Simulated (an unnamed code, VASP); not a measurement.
## CoO in two plane-wave programs

Wanted: the spread between two codes on one cell, functional and k mesh. The cell is taken from a series of VASP runs on this material, whose earlier steps may have relaxed, scaled or displaced it; both programs get it as it stands.

Program: the unnamed code. Level of theory: plane waves, with VASP 6.6.1 beside it; relaxation of cell and atoms at PBE, DFT+U and relaxation of cell and atoms at PBEsol with D3(BJ), DFT+U. Results are calculated unless marked as measured.

### 1. Starting point

The structure is cubic, space group Fm-3m (No. 225). The conventional cell has a = 4.258 Å, b = 4.258 Å, c = 4.258 Å, α = 90.00°, β = 90.00°, γ = 90.00°. Co has 6 O at 2.13 Å nearest. Nearest to O lie 6 Co at 2.13 Å. Farther neighbours and most contacts between anions are not listed.

Coordinates:

```xyz
2
Lattice="0.0000 2.1290 2.1290 2.1290 0.0000 2.1290 2.1290 2.1290 0.0000" Properties=species:S:1:pos:R:3 pbc="T T T"
Co    0.0000    0.0000    0.0000
O     2.1290    2.1290    2.1290
```

### 2. VASP: relaxation of cell and atoms, PBE, DFT+U

The relaxed volume is the usual yardstick between codes: its relative difference is about their pressure difference at one cell divided by the bulk modulus.

Lines of VASP's logs that name or quote its potential files are left out.

INCAR reads:

```
SYSTEM = CoO
PREC = Accurate
ENCUT = 520
EDIFF = 1E-07
NELM = 100
ISMEAR = 1
SIGMA = 0.15
LREAL = .FALSE.
ALGO = Normal
GGA = PE
NBANDS = 14
ISPIN = 2
MAGMOM = 2 0
LDAU = .TRUE.
LDAUTYPE = 2
LDAUL = 2 -1
LDAUU = 3.32 0
LDAUJ = 0 0
LDAUPRINT = 1
LASPH = .TRUE.
LMAXMIX = 4
LORBIT = 11
LWAVE = .FALSE.
LCHARG = .FALSE.
KPAR = 4
IBRION = 2
NSW = 50
ISIF = 3
EDIFFG = -0.002
```

POSCAR reads:

```
CoO
1.0
    0.0000000000      2.1290000000      2.1290000000
    2.1290000000      0.0000000000      2.1290000000
    2.1290000000      2.1290000000      0.0000000000
Co O
1 1
Direct
    0.0000000000      0.0000000000      0.0000000000
    0.5000000000      0.5000000000      0.5000000000
```

KPOINTS reads:

```
Automatic mesh
0
Gamma
18 18 18
0 0 0
```

The projector-augmented-wave data sets are Co and O (PBE family, release 64).

Command:

```
$ mpirun -np 4 vasp_std
```

Numbers of over 12 decimals in the logs are rounded to 6 here.

The program printed:

```text
[banner, memory and clock lines left out]
running    4 mpi-ranks, on    1 nodes
 distrk:  each k-point on    1 cores,    4 groups
 distr:  one band on    1 cores,    1 groups

 POSCAR found type information on POSCAR CoO
 POSCAR found :  2 types and       2 ions
 LDA part: xc-table for (Slater+PW92), standard interpolation
 POSCAR, INCAR and KPOINTS ok, starting setup
 FFT: planning ... GRIDC
 FFT: planning ... GRID_SOFT
 FFT: planning ... GRID
 WAVECAR not read
 entering main loop
       N       E                     dE             d eps       ncg     rms          rms(c)
DAV:   1     0.827464836842E+02    0.82746E+02   -0.70525E+03 11134   0.124E+03
DAV:   2    -0.765944986270E+01   -0.90406E+02   -0.78569E+02 12300   0.256E+02
DAV:   3    -0.127507844866E+02   -0.50913E+01   -0.50215E+01 12090   0.695E+01
DAV:   4    -0.128072993599E+02   -0.56515E-01   -0.56496E-01 12664   0.711E+00
DAV:   5    -0.128088063824E+02   -0.15070E-02   -0.15070E-02 12636   0.118E+00    0.170E+01
DAV:   6    -0.114960803536E+02    0.13127E+01   -0.17727E+01 13668   0.782E+01    0.180E+01
DAV:   7    -0.112523324170E+02    0.24375E+00   -0.34477E+00 11704   0.452E+01    0.807E+00
DAV:   8    -0.112834111326E+02   -0.31079E-01   -0.27068E-01 13388   0.921E+00    0.471E+00
DAV:   9    -0.112974920244E+02   -0.14081E-01   -0.13088E-01 15902   0.705E+00    0.115E+00
DAV:  10    -0.112900922729E+02    0.73998E-02   -0.38629E-02 13944   0.491E+00    0.218E-01
DAV:  11    -0.112903592474E+02   -0.26697E-03   -0.44721E-03 13362   0.947E-01    0.948E-02
DAV:  12    -0.112903972539E+02   -0.38007E-04   -0.24639E-04 14940   0.272E-01    0.423E-02
DAV:  13    -0.112904291052E+02   -0.31851E-04   -0.44751E-05 15136   0.113E-01    0.209E-02
DAV:  14    -0.112904362090E+02   -0.71038E-05   -0.13380E-05 13728   0.719E-02    0.115E-02
DAV:  15    -0.112904365490E+02   -0.33994E-06   -0.13980E-06 12098   0.208E-02    0.589E-03
DAV:  16    -0.112904363430E+02    0.20593E-06   -0.81788E-07 13812   0.187E-02    0.174E-03
DAV:  17    -0.112904364154E+02   -0.72392E-07   -0.29243E-07  9580   0.612E-03
   1 F= -.11290436E+02 E0= -.11288237E+02  d E =-.112904E+02  mag=     3.0027
 curvature:   0.00 expect dE= 0.000E+00 dE for cont linesearch  0.000E+00
 trial: gam= 0.00000 g(F)=  0.707E-60 g(S)=  0.217E-02 ort = 0.000E+00 (trialstep = 0.100E+01)
 search vector abs. value=  0.217E-02
 bond charge predicted
       N       E                     dE             d eps       ncg     rms          rms(c)
DAV:   1    -0.113073575237E+02   -0.16921E-01   -0.27713E-01 11892   0.860E+00    0.958E-01
DAV:   2    -0.112920306043E+02    0.15327E-01   -0.32555E-02 12624   0.344E+00    0.594E-01
DAV:   3    -0.112911519829E+02    0.87862E-03   -0.21420E-03 11160   0.486E-01    0.420E-01
DAV:   4    -0.112910361630E+02    0.11582E-03   -0.94404E-05 12508   0.148E-01    0.129E-01
DAV:   5    -0.112908916056E+02    0.14456E-03   -0.11468E-04 13812   0.126E-01    0.189E-02
DAV:   6    -0.112908932623E+02   -0.16568E-05   -0.13643E-05 12866   0.637E-02    0.133E-02
DAV:   7    -0.112908935154E+02   -0.25312E-06   -0.12742E-06 12628   0.146E-02    0.482E-03
DAV:   8    -0.112908932365E+02    0.27891E-06   -0.64331E-07 13208   0.871E-03    0.194E-03
DAV:   9    -0.112908932410E+02   -0.44788E-08   -0.12576E-07  6658   0.665E-03
   2 F= -.11290893E+02 E0= -.11288904E+02  d E =-.456826E-03  mag=     3.0031
 trial-energy change:   -0.000457  1 .order   -0.000445   -0.002168    0.001277
 step:   0.6339(harm=  0.6292)  dis= 0.00000  next Energy=   -11.291126 (dE=-0.690E-03)
 bond charge predicted
       N       E                     dE             d eps       ncg     rms          rms(c)
DAV:   1    -0.112933338485E+02   -0.24406E-02   -0.37320E-02 11820   0.317E+00    0.350E-01
DAV:   2    -0.112912743942E+02    0.20595E-02   -0.43799E-03 12636   0.127E+00    0.221E-01
DAV:   3    -0.112911618651E+02    0.11253E-03   -0.29037E-04 11178   0.180E-01    0.155E-01
DAV:   4    -0.112911456391E+02    0.16226E-04   -0.13153E-05 12428   0.558E-02    0.477E-02
DAV:   5    -0.112911263378E+02    0.19301E-04   -0.15275E-05 14068   0.464E-02    0.725E-03
DAV:   6    -0.112911264019E+02   -0.64058E-07   -0.18472E-06 12856   0.237E-02    0.472E-03
DAV:   7    -0.112911266185E+02   -0.21663E-06   -0.17051E-07  9332   0.542E-03    0.171E-03
DAV:   8    -0.112911267484E+02   -0.12986E-06   -0.89868E-08  5568   0.329E-03    0.734E-04
DAV:   9    -0.112911267520E+02   -0.36380E-08   -0.33302E-08  5502   0.308E-03
   3 F= -.11291127E+02 E0= -.11289060E+02  d E =-.690337E-03  mag=     3.0030
 curvature:  -0.31 expect dE=-0.228E-07 dE for cont linesearch -0.228E-07
 trial: gam= 0.00000 g(F)=  0.240E-60 g(S)=  0.723E-07 ort =-0.125E-04 (trialstep = 0.927E+00)
 search vector abs. value=  0.724E-07
 reached required accuracy - stopping structural energy minimisation
```

Hardware: 4 MPI ranks of Intel Xeon Platinum 8259CL at 2.50GHz (Skylake/Cascade Lake), shared host.

From OUTCAR (step 2):

```text
ion  position               nearest neighbor table
   1  0.000  0.000  0.000-   2 2.13   2 2.13   2 2.13   2 2.13   2 2.13   2 2.13
   2  0.500  0.500  0.500-   1 2.13   1 2.13   1 2.13   1 2.13   1 2.13   1 2.13

  LATTYP: Found a face centered cubic cell.
 ALAT       =     4.2580000000

 Subroutine GETGRP returns: Found 48 space group operations
 (whereof 48 operations were pure point group operations)

The static configuration has the point symmetry O_h .

 Found    195 irreducible k-points:

   k-points           NKPTS =    195   k-points in BZ     NKDIM =    195   number of bands    NBANDS=     14

   dimension x,y,z NGX =    24 NGY =   24 NGZ =   24
   dimension x,y,z NGXF=    48 NGYF=   48 NGZF=   48

   ENCUT  =  520.0 eV  38.22 Ry    6.18 a.u.   5.60  5.60  5.60*2*pi/ulx,y,z

   NELECT =      15.0000    total number of electrons

 k-points in reciprocal lattice and weights: Automatic mesh
   0.00000000  0.00000000  0.00000000       0.000
   0.05555556  0.00000000  0.00000000       0.001
   0.11111111  0.00000000  0.00000000       0.001
   0.16666667  0.00000000  0.00000000       0.001
   0.22222222  0.00000000  0.00000000       0.001
   0.27777778  0.00000000  0.00000000       0.001
   0.33333333  0.00000000  0.00000000       0.001
   0.38888889  0.00000000  0.00000000       0.001
   0.44444444  0.00000000  0.00000000       0.001
[...]
-0.27777778  0.44444444  0.22222222       0.004
  -0.27777778  0.50000000  0.22222222       0.002

atom =   1  type =  1  l = 2

 onsite density matrix

spin component  1

  0.9684  0.0000 -0.0000  0.0000 -0.0000
  0.0000  0.9684 -0.0000  0.0000  0.0000
 -0.0000 -0.0000  1.0134 -0.0000  0.0000
  0.0000  0.0000 -0.0000  0.9684 -0.0000
 -0.0000  0.0000  0.0000 -0.0000  1.0134

spin component  2

  0.6538 -0.0000  0.0000 -0.0000 -0.0000
 -0.0000  0.6538 -0.0000 -0.0000  0.0000
  0.0000 -0.0000  0.1386  0.0000  0.0000
 -0.0000 -0.0000  0.0000  0.6538 -0.0000
 -0.0000  0.0000  0.0000 -0.0000  0.1386

 occupancies and eigenvectors

  o =  0.1386  v =  0.0000  0.0000  0.0000  0.0000  0.0000  0.0000  0.0000  0.0233 -0.0000 -0.9997      0.0000  0.0000  0.0000  0.0000  0.0000  0.0000  0.0000  0.0000  0.0000  0.0000
  o =  0.1386  v =  0.0000  0.0000  0.0000  0.0000  0.0000  0.0000  0.0000  0.9997  0.0000  0.0233      0.0000  0.0000  0.0000  0.0000  0.0000  0.0000  0.0000  0.0000  0.0000  0.0000
  o =  0.6538  v =  0.0000  0.0000  0.0000  0.0000  0.0000  0.0000 -0.4799  0.0000 -0.8773 -0.0000      0.0000  0.0000  0.0000  0.0000  0.0000  0.0000  0.0000  0.0000  0.0000  0.0000
  o =  0.6538  v =  0.0000  0.0000  0.0000  0.0000  0.0000  0.0000 -0.8773 -0.0000  0.4799 -0.0000      0.0000  0.0000  0.0000  0.0000  0.0000  0.0000  0.0000  0.0000  0.0000  0.0000
  o =  0.6538  v =  0.0000  0.0000  0.0000  0.0000  0.0000  1.0000  0.0000  0.0000  0.0000  0.0000      0.0000  0.0000  0.0000  0.0000  0.0000  0.0000  0.0000  0.0000  0.0000  0.0000
  o =  0.9684  v =  0.0000  0.9999  0.0000 -0.0143 -0.0000  0.0000  0.0000  0.0000  0.0000  0.0000      0.0000  0.0000  0.0000  0.0000  0.0000  0.0000  0.0000  0.0000  0.0000  0.0000
  o =  0.9684  v =  0.0000 -0.0143  0.0000 -0.9999  0.0000  0.0000  0.0000  0.0000  0.0000  0.0000      0.0000  0.0000  0.0000  0.0000  0.0000  0.0000  0.0000  0.0000  0.0000  0.0000
  o =  0.9684  v =  1.0000  0.0000  0.0000  0.0000  0.0000  0.0000  0.0000  0.0000  0.0000  0.0000      0.0000  0.0000  0.0000  0.0000  0.0000  0.0000  0.0000  0.0000  0.0000  0.0000
  o =  1.0134  v =  0.0000 -0.0000  0.6014  0.0000 -0.7989  0.0000  0.0000  0.0000  0.0000  0.0000      0.0000  0.0000  0.0000  0.0000  0.0000  0.0000  0.0000  0.0000  0.0000  0.0000
  o =  1.0134  v =  0.0000  0.0000  0.7989  0.0000  0.6014  0.0000  0.0000  0.0000  0.0000  0.0000      0.0000  0.0000  0.0000  0.0000  0.0000  0.0000  0.0000  0.0000  0.0000  0.0000

 average (electrostatic) potential at core
       1 -81.1557       2 -67.7154

 E-fermi :   7.5046

 spin component 1
 k-point     1 :       0.0000    0.0000    0.0000
  band No.  band energies     occupation
    ...
      5       3.3237      1.00000
      6       3.3237      1.00000
      7       5.0729      1.00000
      8       5.0729      1.00000
      9       5.0729      1.00000
     10       9.1461     -0.00000
     11      24.9794      0.00000
     12      25.3077      0.00000
     13      25.3077      0.00000
     14      25.3077      0.00000

 k-point     2 :       0.0556    0.0000    0.0000
  band No.  band energies     occupation
    ...
      5       3.3282      1.00000
      6       3.3282      1.00000
      7       4.9245      1.00000
      8       5.1960      1.00000
      9       5.1960      1.00000
     10       9.3868     -0.00000
     11      23.7630      0.00000
     12      25.2664      0.00000
     13      25.2664      0.00000
     14      26.3400      0.00000

 k-point     3 :       0.1111    0.0000    0.0000
  band No.  band energies     occupation
    ...
      5       3.3673      1.00000
      6       3.3673      1.00000
      7       4.6507      1.00000
      8       5.4982      1.00000
      9       5.4982      1.00000
     10       9.9833     -0.00000
     11      22.3910      0.00000
     12      25.0687      0.00000
     13      25.0687      0.00000
     14      27.0709      0.00000

 k-point     4 :       0.1667    0.0000    0.0000
  band No.  band energies     occupation
    ...
      5       3.4472      1.00000
      6       3.4472      1.00000
      7       4.4903      1.00000
      8       5.8762      1.00000
      9       5.8762      1.00000
     10      10.7341      0.00000
     11      21.0921      0.00000
     12      24.5884      0.00000
     13      24.5884      0.00000
     14      27.3647      0.00000

 k-point     5 :       0.2222    0.0000    0.0000
  band No.  band energies     occupation
    ...
      5       3.5538      1.00000
      6       3.5539      1.00000
      7       4.4742      1.00000
      8       6.2643      1.00000
      9       6.2643      1.00000
     10      11.4996      0.00000
     11      19.9252      0.00000
     12      23.8850      0.00000
     13      23.8850      0.00000
     14      27.4692      0.00000

 k-point     6 :       0.2778    0.0000    0.0000
  band No.  band energies     occupation
    ...
      5       3.6719      1.00000
      6       3.6719      1.00000
      7       4.5436      1.00000
      8       6.6247      1.00000
      9       6.6248      1.00000
     10      12.1819      0.00000
     11      18.9484      0.00000
     12      23.1390      0.00000
     13      23.1390      0.00000
     14      27.5436      0.00000

  Total        0.0009998      0.0009998      0.0009998      0.0000000     -0.0000000      0.0000000
  in kB        0.0836613      0.0836613      0.0836613      0.0000000     -0.0000000      0.0000000
  external PRESSURE =       0.0836613 kB  Pullay stress =       0.0000000 kB

  energy-cutoff  :      520.00
  volume of cell :       19.15
      direct lattice vectors                 reciprocal lattice vectors
     0.000000000  2.123365473  2.123365473    -0.235475243  0.235475243  0.235475243
     2.123365473  0.000000000  2.123365473     0.235475243 -0.235475243  0.235475243
     2.123365473  2.123365473  0.000000000     0.235475243  0.235475243 -0.235475243

 POSITION                                       TOTAL-FORCE (eV/Angst)
 -----------------------------------------------------------------------------------
      0.00000      0.00000      0.00000         0.000000      0.000000      0.000000
      2.12337      2.12337      2.12337        -0.000000     -0.000000     -0.000000
 -----------------------------------------------------------------------------------
    total drift:                                0.000000     -0.000000     -0.000000

  FREE ENERGIE OF THE ION-ELECTRON SYSTEM (eV)
  ---------------------------------------------------
  free  energy   TOTEN  =       -11.2911267520 eV

  energy  without entropy=      -11.2849276552  energy(sigma->0) =      -11.28906039

 reached required accuracy - stopping structural energy minimisation

 total charge
# of ion       s       p       d       tot
------------------------------------------
    1        0.300   0.368   7.146   7.814
    2        1.552   3.452   0.000   5.004
--------------------------------------------------
tot          1.852   3.821   7.146  12.818

 magnetization (x)
# of ion       s       p       d       tot
------------------------------------------
    1        0.021   0.018   2.692   2.731
    2        0.024   0.236   0.000   0.260
--------------------------------------------------
tot          0.045   0.254   2.692   2.991

[... 6 further parts left out ...]
```

CONTCAR:

```
CoO
   1.00000000000000
     0.0000000000000000    2.1233654731052485    2.1233654731052485
     2.1233654731052485    0.0000000000000000    2.1233654731052485
     2.1233654731052485    2.1233654731052485    0.0000000000000000
  Co              O
     1     1
Direct
     0.0000000000000000    0.0000000000000000    0.0000000000000000
     0.5000000000000000    0.5000000000000000    0.5000000000000000
```

[end of part 1 of 3]

[Lines on the potential files, build, host, timing and source positions are cut from VASP's logs without a mark.]

[Logs are printed without paths, hosts, clocks, repeated set-up lines and the standing remarks that a program may print on its own settings, such as how far it seeks lower states.]

[Hosts, paths, dates, database ids (printed as entryN), source tags and the programs' standing remarks are cut or masked in the printed files.]
